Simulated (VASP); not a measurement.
# Ba2HN (R-3m) in VASP: a series of runs, part 2 of 2

VASP 6.6.1. The steps go on from the part before.

## (3) Single point, PBE

Contents of INCAR:

```
SYSTEM = Ba2HN
PREC     = Accurate       ! precision mode
ENCUT    = 800            ! plane-wave cutoff, eV
EDIFF    = 1E-6           ! SCF threshold, eV
ISMEAR   = 0              ! smearing method
SIGMA    = 0.5            ! smearing width, eV
LREAL    = .FALSE.        ! projectors in reciprocal space
LASPH    = .TRUE.         ! aspherical terms in the spheres
NELM     = 100            ! most SCF steps
ALGO     = Normal         ! electronic algorithm
ISIF     = 2              ! what is computed and relaxed
LWAVE    = .FALSE.        ! write WAVECAR
LCHARG   = .FALSE.        ! write CHGCAR
GGA      = PE             ! functional
NBANDS   = 21             ! bands
ADDGRID  = .FALSE.
```

Contents of KPOINTS:

```
Automatic mesh
0
G
  5 5 5
  0 0 0
```

Contents of POSCAR:

```
Ba2HN
1.0
    2.0130000000      1.1622060919      6.8310000000
   -2.0130000000      1.1622060919      6.8310000000
    0.0000000000     -2.3244121838      6.8310000000
Ba N H
2 1 1
Direct
    0.7599600000      0.7599600000      0.7599600000
    0.2400400000      0.2400400000      0.2400400000
    0.5000000000      0.5000000000      0.5000000000
    0.0000000000      0.0000000000      0.0000000000
```

Potentials or basis: VASP PAW PBE potentials, release 64 (Ba_sv, N_h, H_h).

On the command line:

```sh
$ cat potpaw_PBE.64/Ba_sv/POTCAR potpaw_PBE.64/N_h/POTCAR potpaw_PBE.64/H_h/POTCAR > POTCAR
$ mpirun -np 1 vasp_std > vasp.out
```

OUTCAR:

```text
SYSTEM = Ba2HN
   PREC = Accurate
   ENCUT = 800
   EDIFF = 1E-6
   ISMEAR = 0
   LREAL = .FALSE.
   LASPH = .TRUE.
   NELM = 100
   ISIF = 2
   GGA = PE

 Found     19 irreducible k-points:

 Following reciprocal coordinates:
            Coordinates               Weight
  0.000000  0.000000  0.000000      1.000000
  0.200000  0.000000  0.000000      6.000000
  0.400000 -0.000000  0.000000      6.000000
  0.200000  0.200000  0.000000      6.000000
  0.400000  0.200000 -0.000000     12.000000
 -0.400000  0.200000 -0.000000     12.000000
   k-points           NKPTS =     19   k-points in BZ     NKDIM =     19   number of bands    NBANDS=     21
   number of dos      NEDOS =    301   number of ions     NIONS =      4
   total plane-waves  NPLWV = 343000
   dimension x,y,z NGX =    70 NGY =   70 NGZ =   70
   dimension x,y,z NGXF=   140 NGYF=  140 NGZF=  140
   ions per type =               2   1   1
   NGX,Y,Z   is equivalent  to a cutoff of  16.13, 16.13, 16.13 a.u.
   NGXF,Y,Z  is equivalent  to a cutoff of  32.26, 32.26, 32.26 a.u.
 SYSTEM =  Ba2HN
   PREC   = accura    normal or accurate (medium, high low for compatibility)
   ISTART =      0    job   : 0-new  1-cont  2-samecut
   ICHARG =      2    charge: 1-file 2-atom 10-const
   ISPIN  =      1    spin polarized calculation?
   LNONCOLLINEAR =      F non collinear calculations
   LSORBIT =      F    spin-orbit coupling
   LASPH  =      T    aspherical Exc in radial PAW
   ENCUT  =  800.0 eV  58.80 Ry    7.67 a.u.  16.64 16.64 16.64*2*pi/ulx,y,z
   NELM   =    100;   NELMIN=  2; NELMDL= -5     # of ELM steps
   EDIFF  = 0.1E-05   stopping-criterion for ELM
   LREAL  =      F    real-space projection
   EDIFFG = 0.1E-04   stopping-criterion for IOM
   NSW    =      0    number of steps for IOM
   IBRION =     -1    ionic relax: 0-MD 1-quasi-New 2-CG
   NFREE  =      0    steps in history (QN), initial steepest desc. (CG)
   ISIF   =      2    stress and relaxation
   ISYM   =      2    0-nonsym 1-usesym 2-fastsym
   POTIM  = 0.5000    time-step for ionic-motion
   TEBEG  =    0.0;   TEEND  =   0.0 temperature during run
   PSTRESS=    0.0 pullay stress
   NELECT =      26.0000    total number of electrons
   NUPDOWN=      -1.0000    fix difference up-down
   EMIN   =  10.00;   EMAX   =-10.00  energy-range for DOS
   EFERMI =   0.00;   METHOD = LEGACY
   ISMEAR =     0;   SIGMA  =   0.50  broadening in eV -4-tet -1-fermi 0-gaus
   EFERMI_NEDOS =   21; number of points for ismear=-14 and -15
   IALGO  =     38    algorithm
   IMIX   =      4    mixing-type and parameters
     AMIX     =   0.40;   BMIX     =  1.00
     AMIX_MAG =   1.60;   BMIX_MAG =  1.00
  volume/ion in A,a.u.               =      23.97       161.77
  Fermi-wavevector in a.u.,A,eV,Ry     =   1.059608  2.002368 15.276194  1.122769
  Thomas-Fermi vector in A             =   2.194959
   LORBIT       =      0    0 simple, 1 ext, 2 COOP (PROOUT), +10 PAW based schemes
   GGA     = PE    functional components
   LHFCALC =     F    Hartree Fock is set to
   AEXX    =    0.0000 exact exchange contribution
   IVDW    =     0    specifies the selected vdW correction
   LEPSILON=     F    determine dielectric tensor
   LRPA    =     F    only Hartree local field effects (RPA)
 non-spin polarized calculation
 Gauss-broadening in eV      SIGMA  =   0.50
  energy-cutoff  :      800.00
  volume of cell :       95.89
 maximum number of plane-waves:      4952
 NGX is ok and might be reduce to    70
   NGX = 33   NGY = 33   NGZ = 33

 number of electron      26.0000000 magnetization

 Free energy of the ion-electron system (eV)
  ---------------------------------------------------
  ext. energy  EPLUGINS =         0.00000000
  ---------------------------------------------------
  free energy    TOTEN  =       -17.40947051 eV

  energy without entropy =      -17.37891685  energy(sigma->0) =      -17.39419368

 E-fermi :   2.7815     XC(G=0):  -8.8128

 val. band max:        2.0244810934   @ k =  -0.4000   0.4000   0.2000
 cond. band min:       3.3171604845   @ k =   0.4000   0.4000   0.0000
 fundamental gap:      1.2926793910
 Fermi energy:         2.7815165479

 k-point     1 :       0.0000    0.0000    0.0000
  band No.  band energies     occupation
      1     -24.8922      2.00000
      2     -24.7182      2.00000
      3     -11.3736      2.00000
      4      -9.6827      2.00000
      5      -9.6827      2.00000
      6      -9.5990      2.00000
[... 118 lines left out ...]
      5     -10.3175      2.00000
      6     -10.1193      2.00000
[... 13 lines left out ...]
     20       8.6464      0.00000
     21       9.0853      0.00000

 [... further k-points ...]

------------------------ aborting loop because EDIFF is reached ----------------------------------------

  FORCE on cell =-STRESS in cart. coord.  units (eV):
  Direction    XX          YY          ZZ          XY          YZ          ZX
  --------------------------------------------------------------------------------------
  -------------------------------------------------------------------------------------
  Total        0.5328051      0.5328051      0.6921482      0.0000000      0.0000000      0.0000000
  in kB        8.9025932      8.9025932     11.5650424      0.0000000      0.0000000      0.0000000
  external PRESSURE =       9.7900763 kB  Pullay stress =       0.0000000 kB

 VOLUME and BASIS-vectors are now :
 -----------------------------------------------------------------------------
  energy-cutoff  :      800.00
  volume of cell :       95.89
      direct lattice vectors                 reciprocal lattice vectors
     2.013000000  1.162206092  6.831000000     0.248385494  0.143405432  0.048797150
    -2.013000000  1.162206092  6.831000000    -0.248385494  0.143405432  0.048797150
     0.000000000 -2.324412184  6.831000000     0.000000000 -0.286810864  0.048797150

 POSITION                                       TOTAL-FORCE (eV/Angst)
 -----------------------------------------------------------------------------------
      0.00000      0.00000     15.57386         0.000000     -0.000000     -0.101258
      0.00000      0.00000      4.91914         0.000000      0.000000      0.101258
      0.00000      0.00000     10.24650        -0.000000      0.000000      0.000000
      0.00000      0.00000      0.00000         0.000000     -0.000000      0.000000
 -----------------------------------------------------------------------------------
    total drift:                                0.000000     -0.000000      0.000000

  FREE ENERGIE OF THE ION-ELECTRON SYSTEM (eV)
  ---------------------------------------------------
  free  energy   TOTEN  =       -17.4094705083 eV

  energy  without entropy=      -17.3789168518  energy(sigma->0) =      -17.39419368
```

stdout:

```text
POSCAR found type information on POSCAR BaN H
 POSCAR found :  3 types and       4 ions
 scaLAPACK will be used
 LDA part: xc-table for (Slater+PW92), standard interpolation
 POSCAR, INCAR and KPOINTS ok, starting setup
 FFT: planning ... GRIDC
 FFT: planning ... GRID_SOFT
 FFT: planning ... GRID
 WAVECAR not read
 entering main loop
```

It took 2.9 min on 1 thread of Intel Xeon Platinum 8559C (Emerald Rapids), shared host; peak memory 0.7 GiB.

The run converged, but some of its settings lie outside the range that counts as converged, so its numbers aren't taken as properties of the crystal.

Results:

* Free energy: -17.4095 eV
* Largest force: 0.101 eV/Å
* Band gap on the k mesh: 1.29 eV, indirect (least direct gap 1.37 eV)

Caveat: the cutoff is under 1.25 times the usual one of these potentials, so pressure, stress and relaxed cells hold a basis-set (Pulay) error; spin-orbit coupling is left out, which moves the levels of the heavy elements; an odd mesh through Γ misses points on the zone boundary, where band edges often lie.

## (4) Single point, PBE

Contents of INCAR:

```
SYSTEM = Ba2HN
PREC = Accurate
ENCUT = 520
EDIFF = 1E-6
ISMEAR = 0
SIGMA = 0.02
LREAL = .FALSE.
LASPH = .TRUE.
NELM = 100
ALGO = Fast
ISIF = 2
LWAVE = .FALSE.
LCHARG = .FALSE.
GGA = PE
NBANDS = 21
```

Contents of KPOINTS:

```
Automatic mesh
0
G
  8 8 8
  0 0 0
```

Contents of POSCAR:

```
Ba2HN
1.0
    2.0130000000      1.1622060919      6.8310000000
   -2.0130000000      1.1622060919      6.8310000000
    0.0000000000     -2.3244121838      6.8310000000
Ba N H
2 1 1
Cartesian
    0.0000000000      0.0000000000     15.5738602800
    0.0000000000      0.0000000000      4.9191397200
    0.0000000000      0.0000000000     10.2465000000
    0.0000000000      0.0000000000      0.0000000000
```

Potentials or basis: VASP PAW PBE potentials, release 64 (Ba_sv, N, H).

On the command line:

```sh
$ cat potpaw_PBE.64/Ba_sv/POTCAR potpaw_PBE.64/N/POTCAR potpaw_PBE.64/H/POTCAR > POTCAR
$ mpirun -np 1 vasp_std > vasp.out
```

Wall time 5.4 min (1 thread of Intel Xeon 6975P-C (Granite Rapids), shared host); peak memory 0.46 GiB.

It converged, with:

| Quantity | Value |
| --- | --- |
| Free energy | -17.3984 eV |
| Pressure | 1.3 GPa |
| Largest force | 0.090 eV/Å |
| Band gap on the k mesh | 1.03 eV, indirect (least direct gap 1.36 eV) |

Forces in eV/Å, atoms in the order of the input:
```
Ba   0.000  0.000 -0.090
Ba   0.000  0.000  0.090
N    0.000  0.000  0.000
H    0.000  0.000  0.000
```

Stress tensor (GPa, compression positive):
```
1.20 0.00 0.00
0.00 1.20 0.00
0.00 0.00 1.47
```

Levels at points of the mesh, in eV from the valence-band top:
```csv
k point,band 11,band 12,band 13,band 14,band 15,band 16
"(0.00, 0.00, 0.00)",-1.53,-0.66,-0.66,3.26,3.33,3.51
"(0.50, 0.00, 0.00)",-0.79,-0.34,-0.04,1.35,2.51,3.33
"(0.50, 0.50, 0.00)",-1.26,-0.44,-0.33,1.03,2.55,4.08
"(0.50, 0.50, 0.50)",-0.91,-0.63,-0.63,1.71,3.55,3.67
```

Caveat: spin-orbit coupling is left out, which moves the levels of the heavy elements.

## (5) Single point, PBE

Contents of run.py:

```python
from ase.calculators.vasp import Vasp
from ase.dft.bandgap import bandgap
from ase.spacegroup import crystal

atoms = crystal(
    ['Ba', 'N', 'H'],
    basis=[[0.0, 0.0, 0.75996], [0.6666666667, 0.3333333333, 0.8333333333], [0.0, 0.0, 0.0]],
    spacegroup=166,
    setting=1,
    cellpar=[4.026, 4.026, 20.493, 90.0, 90.0, 120.0],
    primitive_cell=True,
)
calc = Vasp(
    directory='calc',
    xc='pbe',
    pp='PBE',
    setups='materialsproject',
    prec='Accurate',
    encut=520,
    ediff=1e-06,
    ismear=0,
    sigma=0.02,
    lreal=False,
    lasph=True,
    nelm=60,
    algo='Fast',
    isif=2,
    lwave=False,
    lcharg=False,
    kpts=[8, 8, 8],
    gamma=True,
)
atoms.calc = calc

print('energy (eV):', atoms.get_potential_energy())
print('free energy (eV):', atoms.get_potential_energy(force_consistent=True))
print('forces (eV/A):')
print(atoms.get_forces())
print('stress (eV/A^3, Voigt):', atoms.get_stress())
print('Fermi level (eV):', calc.get_fermi_level())
gap, top, bottom = bandgap(calc)
print('band gap (eV):', gap, 'from (spin, k, band)', top, 'to', bottom)
```

Potentials or basis: VASP PAW PBE potentials, release 64 (N, Ba_sv, H).

On the command line:

```sh
$ python run.py
```

Output:

```text
energy (eV): -17.39838432
free energy (eV): -17.39838432
forces (eV/A):
[[ 0.        -0.        -0.       ]
 [ 0.        -0.        -0.0912741]
 [-0.         0.         0.0912741]
 [-0.         0.        -0.       ]]
stress (eV/A^3, Voigt): [-0.00746215 -0.00746215 -0.00918505 -0.         -0.         -0.        ]
Fermi level (eV): 2.22447217
band gap (eV): 1.0317999999999996 from (spin, k, band) (0, np.int64(57), np.int64(12)) to (0, np.int64(20), np.int64(13))
```

OUTCAR:

```text
ENCUT = 520.000000
   EDIFF = 1.00e-06
   GGA = PE
   PREC = Accurate
   ISIF = 2
   ISMEAR = 0
   NELM = 60
[... 713 lines left out ...]
     -0.00000      0.00000     15.57386         0.000000     -0.000000     -0.091274
     -0.00000      0.00000      4.91914        -0.000000      0.000000      0.091274
      0.00000      0.00000      0.00000        -0.000000      0.000000     -0.000000
 -----------------------------------------------------------------------------------
    total drift:                                0.000000     -0.000000     -0.000001

  FREE ENERGIE OF THE ION-ELECTRON SYSTEM (eV)
  ---------------------------------------------------
  free  energy   TOTEN  =       -17.3983843173 eV

  energy  without entropy=      -17.3983843173  energy(sigma->0) =      -17.39838432
```

INCAR:

```text
ENCUT = 520.000000
SIGMA = 0.020000
EDIFF = 1.00e-06
ALGO = Fast
GGA = PE
PREC = Accurate
ISIF = 2
ISMEAR = 0
NELM = 60
LASPH = .TRUE.
LCHARG = .FALSE.
LWAVE = .FALSE.
LREAL = .FALSE.
```

Run time: 4 min. Hardware: 1 thread of Intel Xeon 6975P-C (Granite Rapids), shared host; peak memory 0.47 GiB.

What came out:

| Item | Value |
| --- | --- |
| Free energy | -17.3984 eV |
| Pressure | 1.3 GPa |
| Largest force | 0.091 eV/Å |
| Band gap on the k mesh | 1.03 eV, indirect (least direct gap 1.36 eV) |

Forces on the atoms (eV/Å):
```
N    0.000  0.000  0.000
Ba   0.000  0.000 -0.091
Ba   0.000  0.000  0.091
H    0.000  0.000  0.000
```

Stress tensor (GPa, compression positive):
```
1.20 0.00 0.00
0.00 1.20 0.00
0.00 0.00 1.47
```

Caveat: spin-orbit coupling is left out, which moves the levels of the heavy elements.

## (6) Single point, PBE

Contents of INCAR:

```
ALGO = Normal ; EDIFF = 1E-6
ENCUT = 450 ; GGA = PE
ISIF = 2 ; ISMEAR = 0
LASPH = T ; LCHARG = F
LREAL = F ; LWAVE = F
NELM = 60 ; PREC = Accurate
SIGMA = 0.02
```

Contents of KPOINTS:

```
k-points
0
Gamma
  3 3 3
```

Contents of POSCAR:

```
Ba2HN
1.0
    2.0130000000      1.1622060919      6.8310000000
   -2.0130000000      1.1622060919      6.8310000000
    0.0000000000     -2.3244121838      6.8310000000
Ba N H
2 1 1
Direct
    0.7599600000      0.7599600000      0.7599600000
    0.2400400000      0.2400400000      0.2400400000
    0.5000000000      0.5000000000      0.5000000000
    0.0000000000      0.0000000000      0.0000000000
```

Potentials or basis: VASP PAW PBE potentials, release 64 (Ba_sv_GW, N_GW, H_GW).

On the command line:

```sh
$ cat potpaw_PBE.64/Ba_sv_GW/POTCAR potpaw_PBE.64/N_GW/POTCAR potpaw_PBE.64/H_GW/POTCAR > POTCAR
$ mpirun -np 1 vasp_std > vasp.out
```

Wall time 29 s (1 thread of Intel Xeon Platinum 8488C (Sapphire Rapids), shared host); peak memory 0.34 GiB.

It converged, with:

```yaml
Free_energy: -20.2915 eV
Largest_force: 0.055 eV/Å
Band_gap_on_the_k_mesh: 1.62 eV, indirect (least direct gap 1.68 eV)
```

Forces on the atoms (eV/Å):
```
Ba   0.000  0.000 -0.055
Ba   0.000  0.000  0.055
N    0.000  0.000  0.000
H    0.000  0.000  0.000
```

Levels at points of the mesh, in eV from the valence-band top:
| k point | band 9 | band 10 | band 11 | band 12 | band 13 | band 14 | band 15 | band 16 | band 17 |
| --- | --- | --- | --- | --- | --- | --- | --- | --- | --- |
| (0.00, 0.00, 0.00) | -9.78 | -2.73 | -1.29 | -0.45 | -0.45 | 3.36 | 3.50 | 3.78 | 3.78 |

Caveat: the k mesh is coarse (spacing up to 0.61 Å⁻¹), so the values aren't converged; the cutoff is under 1.25 times the usual one of these potentials, so pressure, stress and relaxed cells hold a basis-set (Pulay) error; spin-orbit coupling is left out, which moves the levels of the heavy elements; an odd mesh through Γ misses points on the zone boundary, where band edges often lie.

## (7) The reference run

An earlier run on the cell as given: functional PBE; potentials or basis VASP PAW PBE potentials, release 64 (Ba_sv, N, H); cutoff 520 eV; k mesh 8 × 8 × 8; occupations fermi-dirac, width 0.05 eV; no spin polarisation.

- Pressure: 1.3 GPa
- Largest force: 0.092 eV/Å
- Band gap on the k mesh: 1.03 eV, indirect (least direct gap 1.36 eV)

## (8) Summary

| potentials or basis | k mesh | cutoff (eV) | smearing | mesh quality | gap on the mesh (eV) | pressure (GPa) | largest force (eV/Å) |
| --- | --- | --- | --- | --- | --- | --- | --- |
| VASP PAW PBE potentials, release 64 (Ba_sv, N, H) | 8 × 8 × 8 | 520 | gaussian 0.02 eV | not flagged | 1.03 | 1.3 | 0.09 |
| VASP PAW PBE potentials, release 64 (N, Ba_sv, H) | 8 × 8 × 8 | 520 | gaussian 0.02 eV | not flagged | 1.03 | 1.3 | 0.09 |
| VASP PAW PBE potentials, release 64 (Ba_sv_GW, N_GW, H_GW) | 3 × 3 × 3 | 450 | gaussian 0.02 eV | coarse | 1.62 | - | 0.06 |
| VASP PAW PBE potentials, release 64 (Ba_sv, N, H) | 8 × 8 × 8 | 520 | fermi-dirac 0.05 eV | not flagged | 1.03 | 1.3 | 0.09 |

Alike in all rows: task single point; level PBE; no spin polarisation; cell as given.

Caveats: some runs use coarse meshes; spin-orbit coupling is left out, which moves the levels of the heavy elements; the cutoff is under 1.25 times the usual one of these potentials, so pressure, stress and relaxed cells hold a basis-set (Pulay) error (some runs); an odd mesh through Γ misses points on the zone boundary, where band edges often lie (some runs).

Absolute energies hang on the potentials; compare differences alone.
